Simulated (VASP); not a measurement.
# CdIn2Se2S2 (F-43m) in VASP: electric field gradients with r2SCAN

Aim: the electric field gradients of CdIn2Se2S2 with r2SCAN.

All numbers are computed with VASP 6.6.1; they aren't measurements. Logs are shortened: lines on timing, memory, paths and dates and some standing lists are left out, and cuts for length are marked.

## 1. The cell of the first run

Symmetry: F-43m, No. 216, cubic system. The conventional cell has a = 11.325 Å, b = 11.325 Å, c = 11.325 Å, α = 90.00°, β = 90.00°, γ = 90.00°. Cd (site symmetry -43m) has 4 S at 2.65 Å within 3.5 Å. Cd (site symmetry -43m) has 4 Se at 2.63 Å within 3.5 Å. Within 3.5 Å of In (site symmetry 3m) lie 3 S at 2.68 Å and 3 Se at 2.77 Å. Within 3.5 Å of Se (site symmetry 3m) lie 1 Cd at 2.63 Å and 3 In at 2.77 Å. Within 3.5 Å of S (site symmetry 3m) lie 1 Cd at 2.65 Å and 3 In at 2.68 Å.

## 2. Electric field gradients, r2SCAN

POSCAR reads:

```
CdIn2Se2S2
1.0
    0.0000000000      5.6624370000      5.6624370000
    5.6624370000      0.0000000000      5.6624370000
    5.6624370000      5.6624370000      0.0000000000
Cd In Se S
2 4 4 4
Direct
    0.0000000000      0.0000000000      0.0000000000
    0.2500000000      0.2500000000      0.2500000000
    0.6282933333      0.6282933333      0.6282933333
    0.6282933333      0.6282933333      0.1151200000
    0.6282933333      0.1151200000      0.6282933333
    0.1151200000      0.6282933333      0.6282933333
    0.3842646667      0.3842646667      0.3842646667
    0.3842646667      0.3842646667      0.8472060000
    0.3842646667      0.8472060000      0.3842646667
    0.8472060000      0.3842646667      0.3842646667
    0.8647656667      0.8647656667      0.8647656667
    0.8647656667      0.8647656667      0.4057030000
    0.8647656667      0.4057030000      0.8647656667
    0.4057030000      0.8647656667      0.8647656667
```

INCAR.step1 reads:

```
PREC = Accurate ; ENCUT = 520
ISMEAR = -1 ; SIGMA = 0.02
LREAL = False ; LASPH = True
NELM = 100 ; NBANDS = 75
GGA = PE ; ALGO = Normal
EDIFF = 1E-4 ; LWAVE = True
LCHARG = False
```

INCAR.step2 reads:

```
PREC = Accurate ; ENCUT = 520
EDIFF = 1E-8 ; ISMEAR = -1
SIGMA = 0.02 ; LREAL = False
LASPH = True ; NELM = 100
ALGO = Normal ; ISIF = 2
LWAVE = False ; LCHARG = False
METAGGA = R2SCAN ; LMIXTAU = True
LEFG = True ; NBANDS = 75
ISTART = 1
```

KPOINTS reads:

```
regular mesh
0
Gamma
  5 5 5
```

Potentials or basis: VASP PAW PBE potentials, release 64 (Cd, In_d, Se, S).

Launch:

```sh
$ cat potpaw_PBE.64/Cd/POTCAR potpaw_PBE.64/In_d/POTCAR potpaw_PBE.64/Se/POTCAR potpaw_PBE.64/S/POTCAR > POTCAR
$ cp INCAR.step1 INCAR
$ mpirun -np 1 vasp_std > vasp.out
$ cp INCAR.step2 INCAR
$ mpirun -np 1 vasp_std > vasp.out
```

OUTCAR:

```text
PREC = Accurate
   ENCUT = 520
   EDIFF = 1E-8
   ISMEAR = -1
   LREAL = False
   LASPH = True
   NELM = 100
   ISIF = 2
   METAGGA = R2SCAN
   ISTART = 1

 ion  position               nearest neighbor table
   1  0.000  0.000  0.000-  11 2.65  12 2.65  13 2.65  14 2.65
   2  0.250  0.250  0.250-   8 2.63   9 2.63  10 2.63   7 2.63
   3  0.628  0.628  0.628-  12 2.68  13 2.68  14 2.68   8 2.77   9 2.77  10 2.77   4 3.90   5 3.90
                             6 3.90
   4  0.628  0.628  0.115-  13 2.68  14 2.68  11 2.68   7 2.77  10 2.77   9 2.77   3 3.90   5 3.90
                             6 3.90
   5  0.628  0.115  0.628-  12 2.68  14 2.68  11 2.68   7 2.77  10 2.77   8 2.77   3 3.90   4 3.90
                             6 3.90
   6  0.115  0.628  0.628-  12 2.68  13 2.68  11 2.68   7 2.77   9 2.77   8 2.77   3 3.90   4 3.90
                             5 3.90
   7  0.384  0.384  0.384-   2 2.63   4 2.77   5 2.77   6 2.77
   8  0.384  0.384  0.847-   2 2.63   3 2.77   5 2.77   6 2.77
   9  0.384  0.847  0.384-   2 2.63   3 2.77   4 2.77   6 2.77
  10  0.847  0.384  0.384-   2 2.63   3 2.77   4 2.77   5 2.77
  11  0.865  0.865  0.865-   1 2.65   4 2.68   5 2.68   6 2.68
  12  0.865  0.865  0.406-   1 2.65   5 2.68   6 2.68   3 2.68
  13  0.865  0.406  0.865-   1 2.65   4 2.68   6 2.68   3 2.68
  14  0.406  0.865  0.865-   1 2.65   4 2.68   5 2.68   3 2.68

  LATTYP: Found a face centered cubic cell.
 ALAT       =    11.3248740000

  Lattice vectors:

 A1 = (   0.0000000000,   5.6624370000,   5.6624370000)
 A2 = (   5.6624370000,   0.0000000000,   5.6624370000)
 A3 = (   5.6624370000,   5.6624370000,   0.0000000000)

Analysis of symmetry for initial positions (statically):
=====================================================================
 Subroutine PRICEL returns:
 Original cell was already a primitive cell.

 Routine SETGRP: Setting up the symmetry group for a
 face centered cubic supercell.

 Subroutine GETGRP returns: Found 24 space group operations
 (whereof 24 operations were pure point group operations)
 out of a pool of 48 trial point group operations.

The static configuration has the point symmetry T_d .

Analysis of symmetry for dynamics (positions and initial velocities):
=====================================================================
 Subroutine PRICEL returns:
 Original cell was already a primitive cell.

 Routine SETGRP: Setting up the symmetry group for a
 face centered cubic supercell.

 Subroutine GETGRP returns: Found 24 space group operations
 (whereof 24 operations were pure point group operations)
 out of a pool of 48 trial point group operations.

The dynamic configuration has the point symmetry T_d .

 Subroutine INISYM returns: Found 24 space group operations
 (whereof 24 operations are pure point group operations),
 and found     1 'primitive' translations

----------------------------------------------------------------------------------------

                                     Primitive cell

  volume of cell :     363.1116

  direct lattice vectors                    reciprocal lattice vectors
     0.000000000  5.662437000  5.662437000    -0.088301203  0.088301203  0.088301203
     5.662437000  0.000000000  5.662437000     0.088301203 -0.088301203  0.088301203
     5.662437000  5.662437000  0.000000000     0.088301203  0.088301203 -0.088301203

  length of vectors
     8.007895201  8.007895201  8.007895201     0.152942170  0.152942170  0.152942170

  position of ions in fractional coordinates (direct lattice)
     0.000000000  0.000000000  0.000000000
     0.250000000  0.250000000  0.250000000
     0.628293333  0.628293333  0.628293333
     0.628293333  0.628293333  0.115120000
     0.628293333  0.115120000  0.628293333
     0.115120000  0.628293333  0.628293333
     0.384264667  0.384264667  0.384264667
     0.384264667  0.384264667  0.847206000
     0.384264667  0.847206000  0.384264667
[... 109 lines left out ...]
   LRPA    =     F    only Hartree local field effects (RPA)
 non-spin polarized calculation
  energy-cutoff  :      520.00
  volume of cell :      363.11
 maximum number of plane-waves:      9841
   NGX = 29   NGY = 29   NGZ = 29

 number of electron     124.0000002 magnetization

 Free energy of the ion-electron system (eV)
  ---------------------------------------------------
  ext. energy  EPLUGINS =         0.00000000
  ---------------------------------------------------
  free energy    TOTEN  =      -230.11082345 eV

  energy without entropy =     -230.11082345  energy(sigma->0) =     -230.11082345

 E-fermi :   3.1145     XC(G=0):  -9.7245

 val. band max:        2.6547980356   @ k =  -0.2000   0.2000   0.0000
 cond. band min:       3.5625874343   @ k =   0.0000   0.0000   0.0000
 fundamental gap:      0.9077893986
 Fermi energy:         3.1145230688

 k-point     1 :       0.0000    0.0000    0.0000
  band No.  band energies     occupation
      1     -11.9418      2.00000
      2     -11.9418      2.00000
      3     -11.9418      2.00000
      4     -11.5879      2.00000
      5     -11.5879      2.00000
      6     -11.5706      2.00000
[... 759 lines left out ...]
     73       8.8796      0.00000
     74       9.1022      0.00000
 [bands above 74 left out]

------------------------ aborting loop because EDIFF is reached ----------------------------------------

  FORCE on cell =-STRESS in cart. coord.  units (eV):
  Direction    XX          YY          ZZ          XY          YZ          ZX
  --------------------------------------------------------------------------------------
  -------------------------------------------------------------------------------------
  Total       -4.9979373     -4.9979373     -4.9979373     -0.0000000     -0.0000000      0.0000000
  in kB      -22.0526732    -22.0526732    -22.0526732     -0.0000000     -0.0000000      0.0000000
  external PRESSURE =     -22.0526732 kB  Pullay stress =       0.0000000 kB

 VOLUME and BASIS-vectors are now :
 -----------------------------------------------------------------------------
  energy-cutoff  :      520.00
  volume of cell :      363.11
      direct lattice vectors                 reciprocal lattice vectors
     0.000000000  5.662437000  5.662437000    -0.088301203  0.088301203  0.088301203
     5.662437000  0.000000000  5.662437000     0.088301203 -0.088301203  0.088301203
     5.662437000  5.662437000  0.000000000     0.088301203  0.088301203 -0.088301203

 POSITION                                       TOTAL-FORCE (eV/Angst)
 -----------------------------------------------------------------------------------
      0.00000      0.00000      0.00000        -0.000000     -0.000000     -0.000000
      2.83122      2.83122      2.83122        -0.000000     -0.000000     -0.000000
      7.11534      7.11534      7.11534        -0.001454     -0.001454     -0.001454
      4.20953      4.20953      7.11534         0.001454      0.001454     -0.001454
      4.20953      7.11534      4.20953         0.001454     -0.001454      0.001454
      7.11534      4.20953      4.20953        -0.001454      0.001454      0.001454
      4.35175      4.35175      4.35175         0.026114      0.026114      0.026114
      6.97313      6.97313      4.35175        -0.026114     -0.026114      0.026114
      6.97313      4.35175      6.97313        -0.026114      0.026114     -0.026114
      4.35175      6.97313      6.97313         0.026114     -0.026114     -0.026114
      9.79336      9.79336      9.79336        -0.057831     -0.057831     -0.057831
      7.19395      7.19395      9.79336         0.057831      0.057831     -0.057831
      7.19395      9.79336      7.19395         0.057831     -0.057831      0.057831
      9.79336      7.19395      7.19395        -0.057831      0.057831      0.057831
 -----------------------------------------------------------------------------------
    total drift:                                0.000002      0.000002      0.000002

  FREE ENERGIE OF THE ION-ELECTRON SYSTEM (eV)
  ---------------------------------------------------
  free  energy   TOTEN  =      -230.1108234496 eV

  energy  without entropy=     -230.1108234496  energy(sigma->0) =     -230.11082345

 Electric field gradients (V/A^2)
---------------------------------------------------------------------
 ion       V_xx      V_yy      V_zz      V_xy      V_xz      V_yz
---------------------------------------------------------------------
   1       0.000    -0.000     0.000    -0.001    -0.001    -0.001
   2       0.000    -0.000     0.000    -0.001    -0.001    -0.001
   3      -0.000    -0.000     0.000    -9.372    -9.372    -9.372
   4       0.000     0.000    -0.000    -9.371     9.369     9.369
   5       0.000    -0.000     0.000     9.369    -9.371     9.369
   6      -0.000     0.000     0.000     9.369     9.369    -9.371
   7       0.000    -0.000    -0.000    12.045    12.045    12.045
   8       0.000     0.000    -0.000    12.044   -12.044   -12.044
   9       0.000    -0.000     0.000   -12.044    12.044   -12.044
  10      -0.000     0.000     0.000   -12.044   -12.044    12.044
  11      -0.000     0.000     0.000    15.729    15.729    15.729
  12       0.000     0.000    -0.000    15.729   -15.730   -15.730
  13       0.000    -0.000     0.000   -15.730    15.729   -15.730
  14      -0.000     0.000     0.000   -15.730   -15.730    15.729
---------------------------------------------------------------------

 Electric field gradients after diagonalization (V/A^2)
 (convention: |V_zz| > |V_xx| > |V_yy|)
----------------------------------------------------------------------
 ion       V_xx      V_yy      V_zz     asymmetry (V_yy - V_xx)/ V_zz
----------------------------------------------------------------------
   1       0.001     0.001    -0.001       0.000
   2       0.001     0.001    -0.001       0.000
   3       9.372     9.372   -18.743       0.000
   4       9.372     9.368   -18.740       0.000
   5       9.372     9.368   -18.740       0.000
   6       9.372     9.368   -18.740       0.000
   7     -12.045   -12.045    24.089       0.000
   8     -12.045   -12.044    24.089       0.000
   9     -12.045   -12.044    24.089       0.000
  10     -12.045   -12.044    24.089       0.000
  11     -15.729   -15.729    31.458       0.000
  12     -15.730   -15.729    31.459       0.000
  13     -15.730   -15.729    31.459       0.000
  14     -15.730   -15.729    31.459       0.000
----------------------------------------------------------------------

           NMR quadrupolar parameters

 Cq : quadrupolar parameter    Cq=e*Q*V_zz/h
 eta: asymmetry parameters     (V_yy - V_xx)/ V_zz
 Q  : nuclear electric quadrupole moment in mb (millibarn)
----------------------------------------------------------------------
 ion       Cq(MHz)       eta       Q (mb)
----------------------------------------------------------------------
   1      -0.000       0.000       1.000
   2      -0.000       0.000       1.000
   3      -0.045       0.000       1.000
   4      -0.045       0.000       1.000
   5      -0.045       0.000       1.000
   6      -0.045       0.000       1.000
   7       0.058       0.000       1.000
   8       0.058       0.000       1.000
   9       0.058       0.000       1.000
  10       0.058       0.000       1.000
  11       0.076       0.000       1.000
  12       0.076       0.000       1.000
  13       0.076       0.000       1.000
  14       0.076       0.000       1.000
----------------------------------------------------------------------
```

Run time: 23 min. Hardware: 1 thread of Intel Xeon Platinum 8488C (Sapphire Rapids), shared host; peak memory 0.72 GiB.

Results:

```yaml
Free_energy: -230.1108 eV
Pressure: -2.2 GPa
Largest_force: 0.100 eV/Å
Band_gap_on_the_k_mesh: 0.91 eV (least direct gap 1.04 eV)
Largest_electric_field_gradient_by_atom: Cd +0.0; In -18.7; Se +24.1; S +31.5 V/Å²
```

Forces in eV/Å, atoms in the order of the input:
```
Cd   0.000  0.000  0.000
Cd   0.000  0.000  0.000
In  -0.001 -0.001 -0.001
In   0.001  0.001 -0.001
In   0.001 -0.001  0.001
In  -0.001  0.001  0.001
Se   0.026  0.026  0.026
Se  -0.026 -0.026  0.026
Se  -0.026  0.026 -0.026
Se   0.026 -0.026 -0.026
S   -0.058 -0.058 -0.058
S    0.058  0.058 -0.058
S    0.058 -0.058  0.058
S   -0.058  0.058  0.058
```

Electric field gradients, principal values (V/Å²):
| atom | least | middle | greatest (by size) |
| --- | --- | --- | --- |
| 1 Cd | -0.001 | 0.001 | 0.001 |
| 2 Cd | -0.001 | 0.001 | 0.001 |
| 3 In | 9.372 | 9.372 | -18.743 |
| 4 In | 9.368 | 9.372 | -18.740 |
| 5 In | 9.368 | 9.372 | -18.740 |
| 6 In | 9.368 | 9.372 | -18.740 |
| 7 Se | -12.045 | -12.045 | 24.089 |
| 8 Se | -12.044 | -12.045 | 24.089 |
| 9 Se | -12.044 | -12.045 | 24.089 |
| 10 Se | -12.044 | -12.045 | 24.089 |
| 11 S | -15.729 | -15.729 | 31.458 |
| 12 S | -15.729 | -15.730 | 31.459 |
| 13 S | -15.729 | -15.730 | 31.459 |
| 14 S | -15.729 | -15.730 | 31.459 |

Caveat: without QUAD_EFG the Cq values of the log hold for a quadrupole moment of 1 mb, not for the nuclei; the PAW data sets were made with another functional, which shifts forces and pressure a little; spin-orbit coupling is left out, which moves the levels of the heavy elements; an odd mesh through Γ misses points on the zone boundary, where band edges can lie.
